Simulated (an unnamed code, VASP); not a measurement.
# Cross-check of CoSi2 between VASP and the unnamed code, part 2 of 2

One calculation is typed for both programs; each brings its own data sets. How far apart do they land? The cell is taken from a series of runs on this material, whose earlier steps may have relaxed, scaled, displaced or heated it; both programs get it as it stands.

VASP 6.6.1 and the unnamed code.

So far: Starting point; VASP: zone-centre phonons, PBEsol.

### Step 3. The unnamed code: zone-centre phonons, PBEsol

Level of this step: the unnamed code beside VASP: Kohn-Sham DFT, plane waves, PBEsol (unnamed code).

The unnamed code runs on its PAW soft_1 files.

The same cell, functional, mesh and smearing now go to the unnamed code, which takes its cutoff from its data sets.

Contents of input.yaml:

```yaml
crystal:
  lattice:
    - [0.0, 2.6297122736, 2.6900931705]
    - [2.6297122736, 0.0, 2.6900931705]
    - [2.6297122736, 2.6297122736, 0.0]
  atoms:
    - { symbol: Si, position: [0.25, 0.25, 0.25] }
    - { symbol: Si, position: [0.75, 0.75, 0.75] }
    - { symbol: Co, position: [0.0, 0.0, 0.0] }
kpoints:
  mp_grid: { grid: [16, 16, 16] }
hamiltonian:
  xc: pbesol
  pseudopotentials: { kind: paw, paw: { folder: soft_1 }, xc_functional: pbe }
scf:
  occupations: { method: methfessel_paxton, width: 0.2 }
output:
  eigenvalues: true
phonons:
  method: dfpt
```

Run with:

```console
> dft run input.yaml --threads 4 --pin off --max-ram 10240MiB --backend cpu --events-out ev --progress --plain --runs-dir out
```

Numbers of over 12 decimals in the logs are rounded to 6 here.

The program printed:

```text
zone centre: on kpoints.mp_grid the ground state, and the responses unless they are solved on pairs of k-points, stand on 621 of the mesh's 4096 k-points, reduced under 4 symmetry operations, with k and −k counted as one. Each operation leaves every solved displacement unchanged or reverses it
Engine: dft, x86_64-unknown-linux-gnu
Pseudopotentials: kind: paw
Pseudopotential: Si, paw, valence charge 4, recommended cutoff 420 eV (normal), soft_1/Si.paw
Pseudopotential: Co, paw, valence charge 17, recommended cutoff 420 eV (normal), soft_1/Co.paw
Functional definition: PBEsol
  exchange = pbesol_x
  correlation = pbesol_c
Crystal: 3 atoms, lattice volume = 37.206 Å³
Basis set: ecut = 420 eV, 733 PW (Γ), exchange–correlation on 54×54×54 points (8 copies of the dense FFT grid, shifted against one another)
Bands: 17, of which v1, the nominal top of the filled ones, is band 13 counted from 1 (12 counted from 0)
Symmetry: 16 space group operations
k-points: 621 of 4096 (irreducible under 4 space group operations, time reversal used)
Non-local potential: Si, projectors of the file, l = 0: 2, l = 1: 2, l = 2: 1
Non-local potential: Co, projectors of the file, l = 0: 3, l = 1: 2, l = 2: 3, l = 3: 1
PAW form: soft (Blöchl's): semilocal exchange-correlation on the pseudo side does not see the compensation charge
PAW frozen core: Si, regenerated for the run's functional, and the local potential with it (the file was generated under x = pbe(κ = 0.804, μ = 0.219515), c = pbe(β = 0.066725))
PAW frozen core: Co, regenerated for the run's functional, and the local potential with it (the file was generated under x = pbe(κ = 0.804, μ = 0.219515), c = pbe(β = 0.066725))
PAW one-centre angular grid: Si, 110 points (default); XC on 64 Gauss nodes
PAW one-centre angular grid: Co, 590 points (default); XC on 64 Gauss nodes
Initial density: superposition of atomic densities (chi_scale 0.1, normalization cell, long waves kept (reshape's long-wave potential 0.00 eV rms))
Initial wavefunctions: pseudopotential atomic-orbital guess
Functional: x = pbesol(κ = 0.804, μ = 0.123457), c = pbesol(β = 0.046)
SCF iter   1: F=—  HF=-6338.934468 eV  |F-HF|=—  |Δ(HF+E_count)|=         —  Δρ=1.37e-1  dr2=7.83e0  ethr=3.10e-3  ⟨swp⟩=5.1  Hψ=53735  notcnv=0
preconditioner: auto → Kerker (q_TF=auto, 2.553 Å⁻¹)  [metal: Δε(μ)=0.016 eV  Ē_g=8.952 eV  σ=0.200 eV  W_gap=0.07  n_scr=14 (ndim 8)  ℏωp=25.1 eV  f_vac=0.000  D(μ)=0.93/eV (n_scr^D=8)]
SCF iter   2: F=—  HF=-6338.208096 eV  |F-HF|=—  |Δ(HF+E_count)|=   7.26e-1  S|Δr|=    0.00e0  Δρ=5.93e-2  dr2=2.03e0  ethr=3.10e-3  ⟨swp⟩=2.7  Hψ=22144  notcnv=0  defer=113
SCF iter   3: F=—  HF=-6337.745857 eV  |F-HF|=—  |Δ(HF+E_count)|=   4.62e-1  S|Δr|=    0.00e0  Δρ=2.11e-2  dr2=2.29e-1  ethr=3.10e-3  ⟨swp⟩=2.1  Hψ=18349  notcnv=0  defer=113
SCF iter   4: F=—  HF=-6337.718000 eV  |F-HF|=—  |Δ(HF+E_count)|=   2.79e-2  S|Δr|=    0.00e0  Δρ=9.66e-3  dr2=2.51e-2  ethr=9.15e-4  ⟨swp⟩=1.2  Hψ=15623  notcnv=0  defer=111
SCF iter   5: F=—  HF=-6337.717249 eV  |F-HF|=—  |Δ(HF+E_count)|=   7.51e-4  S|Δr|=    0.00e0  Δρ=3.35e-3  dr2=5.36e-3  ethr=1.00e-4  ⟨swp⟩=1.1  Hψ=10851  notcnv=0  defer=109
SCF iter   6: F=—  HF=-6337.716512 eV  |F-HF|=—  |Δ(HF+E_count)|=   7.37e-4  S|Δr|=    0.00e0  Δρ=8.57e-4  dr2=4.53e-4  ethr=2.14e-5  ⟨swp⟩=1.0  Hψ=10549  notcnv=0  defer=109
SCF iter   7: F=—  HF=-6337.716497 eV  |F-HF|=—  |Δ(HF+E_count)|=   1.53e-5  S|Δr|=    0.00e0  Δρ=1.40e-4  dr2=1.21e-5  ethr=1.81e-6  ⟨swp⟩=2.2  Hψ=15710  notcnv=0  defer=109
SCF iter   8: F=—  HF=-6337.716498 eV  |F-HF|=—  |Δ(HF+E_count)|=   1.53e-6  S|Δr|=    0.00e0  Δρ=1.49e-5  dr2=1.37e-7  ethr=4.83e-8  ⟨swp⟩=2.1  Hψ=13197  notcnv=0  defer=109
SCF iter   9: F=—  HF=-6337.716497 eV  |F-HF|=—  |Δ(HF+E_count)|=   1.47e-6  S|Δr|=    0.00e0  Δρ=2.80e-6  dr2=2.52e-9  ethr=5.47e-10  ⟨swp⟩=2.0  Hψ=15420  notcnv=0  defer=109
SCF iter  10: F=-6337.716497 eV  HF=-6337.716497 eV  |F-HF|=9.09e-13  |Δ(HF+E_count)|=  1.19e-10  S|Δr|=    0.00e0  Δρ=2.30e-7  dr2=9.81e-12  ethr=1.00e-12  ⟨swp⟩=5.8  Hψ=57722  notcnv=0
SCF 1 converged in 10 iterations: F = -6337.716497 eV  dr2 = 9.81e-12
  greatest PAW one-centre occupation: 1.000 electrons in one spin orbital (limit 2), on the Co atom at site 2 (counted from 0), in its partial waves of l = 1
DFPT response loops at Γ: preconditioner auto → Kerker (q_TF=auto, 2.553 Å⁻¹) (partly filled bands, converged f_vac=0.000); β = 1.00, the filter's whole step (`scf.mixing.beta` (0.50) is not read by the response loops under this deck's `scf.mixing.preconditioner`; to damp them name `kerker` or `kerker_dos`, under which they read `scf.mixing.beta`, and type it under 1.00, their step now; both keys bind the ground state too); Broyden in place of MSR1
SCF converged after 10 iterations
Stability not checked: this state was not tested for a lower state beside it, because cold or Methfessel-Paxton smearing, or corrected tetrahedra, fill the levels in a way that the test cannot read (fill_not_monotonic; see scf.lower_state_search)
Free energy (F): -6337.716497 eV
Harris-Foulkes:  -6337.716497 eV  (|F-HF|=9.09e-13)
Internal energy: -6337.717167 eV  (E = F + TS)
E sigma→0 (E₀):  -6337.716664 eV
Entropy (-TS):   0.000670 eV (0.223 meV/atom)
Fermi energy:    13.273180 eV
--- Per-component energies (eV) ---
  E_band       = -274.704871
  E_kinetic    = 386.442755
  E_local      = -3874.231472  (includes V_loc(G=0)·N_el)
  E_nonlocal   = 481.334431
  E_hartree    = 1757.613565
  E_xc         = -209.057640
  E_vxc        = -221.501434  (∫ρ·V_xc dr)
  E_paw        = -2536.697447  (= ΣΔE_a)
  E_vpaw       = -561.976209  (= ΣTr[D̂ρ^β])
  E_aug_tail   = 0.000028  (compensation charges beyond the density's cutoff)
  E_ewald      = -2343.372930
  E_core_change = 0.251541  (= ΣΔE_core)
  E_smearing   = 0.000670  (= −TS)
  E_closure    = -0.000000  (closes the sum)
  Σ components = -6337.716497   (vs F -6337.716497, Δ=0.00e0)
--- Band table (eV; the first three rows and the last of 621) ---
  k-point 0: bands = [... 9 lower, 11.3339, 14.3872, 16.5475, 16.7602, 16.7602, 16.7999, 16.7999, 17.0694]
  k-point 1: bands = [... 9 lower, 11.3142, 14.4251, 15.6324, 16.2126, 16.2148, 17.3821, 17.3988, 18.0119]
  k-point 2: bands = [... 9 lower, 11.2637, 14.0572, 15.1700, 15.6349, 15.6725, 17.7383, 17.8966, 18.3932]
  k-point 620: bands = [... 9 lower, 11.2030, 11.2113, 11.2113, 11.9102, 15.1386, 16.2652, 21.8686, 23.2507]
--- Phonons (Γ-DFPT): 4 representative perturbations + reference, on 621 of 4096 k-points (Σ response iterations 12) ---
  k mesh reduced under 4 symmetry operations, with k and −k counted as one. Each operation leaves every solved displacement unchanged or reverses it
  ASR residual: 7.994e-5 → 0.000e0 eV/Å²; symmetrization residual: 8.650e-7 eV/Å²
  ASR residual per site (eV/Å²): 4.86e-5 4.86e-5 7.99e-5
  Γ frequencies (cm⁻¹): 0.00 0.00 0.00 328.77 347.76 348.37 348.37 356.54 356.54
  non-analytic LO–TO correction: not included (Born effective charges unavailable; polar crystals: no LO–TO splitting at Γ)
```

Wall time 2.5 min (4 threads of Intel Xeon at 2.50GHz (Skylake/Cascade Lake), shared host); peak memory 1.4 GiB.

Reading the cycles: dr2 is the Hartree energy of the density residual (eV), the measure of convergence; HF is the Harris–Foulkes estimate of the energy, which meets the free energy F at convergence.

### Step 4. Differences

Known differences besides the potentials themselves: the data sets hold 25 valence electrons in the unnamed code (on its PAW soft_1 files) and 17 in VASP; the cutoff is 420 eV in the unnamed code and 600 eV in VASP; the unnamed code makes its cores anew for this functional, VASP keeps those of its PBE data sets. Total energies have different zeros and are not compared.

Compared:

| quantity | unnamed code | VASP | difference |
| --- | --- | --- | --- |
| optical mode 1 (cm⁻¹) | 328.8 | 329.7 | -0.27 % |
| optical mode 2 (cm⁻¹) | 347.8 | 350.1 | -0.67 % |
| optical mode 3 to 4 (cm⁻¹) | 348.4 | 350.5 | -0.60 % |
| optical mode 5 to 6 (cm⁻¹) | 356.5 | 357.5 | -0.27 % |

Modes are paired by rising frequency, not by their patterns, so a pair may set unlike modes beside each other; they are those without the splitting of longitudinal modes.

### Step 5. Outcome

```
r.m.s. difference of the optical zone-centre modes, each program's sorted by frequency (zone-centre phonons, PBEsol) : 1.7 cm⁻¹
difference in optical mode 2 (zone-centre phonons, PBEsol)                                                           : -0.7 %
```

What this shows: The r.m.s. difference of the optical zone-centre modes, each program's sorted by frequency is 1.7 cm⁻¹ (zone-centre phonons, PBEsol). The data sets hold unlike numbers of valence electrons (25 in the unnamed code and 17 in VASP), so part of the differences may come from the potentials. Among the rows given in per cent, the largest difference of the zone-centre phonons, PBEsol pair is in optical mode 2, -0.7 %. Such differences can come from data sets, numerical settings and the points named under the comparisons, not from the functional's error against experiment.

[Lines on the potential files, build, host, timing and source positions are cut from VASP's logs without a mark.]

[Logs are printed without paths, hosts, clocks, repeated set-up lines and the standing remarks that a program may print on its own settings, such as how far it seeks lower states.]

[Hosts, paths, dates, database ids (printed as entryN), source tags and the programs' standing remarks are cut or masked in the printed files.]

[VASP runs that did not converge can be left out without a line of their own.]
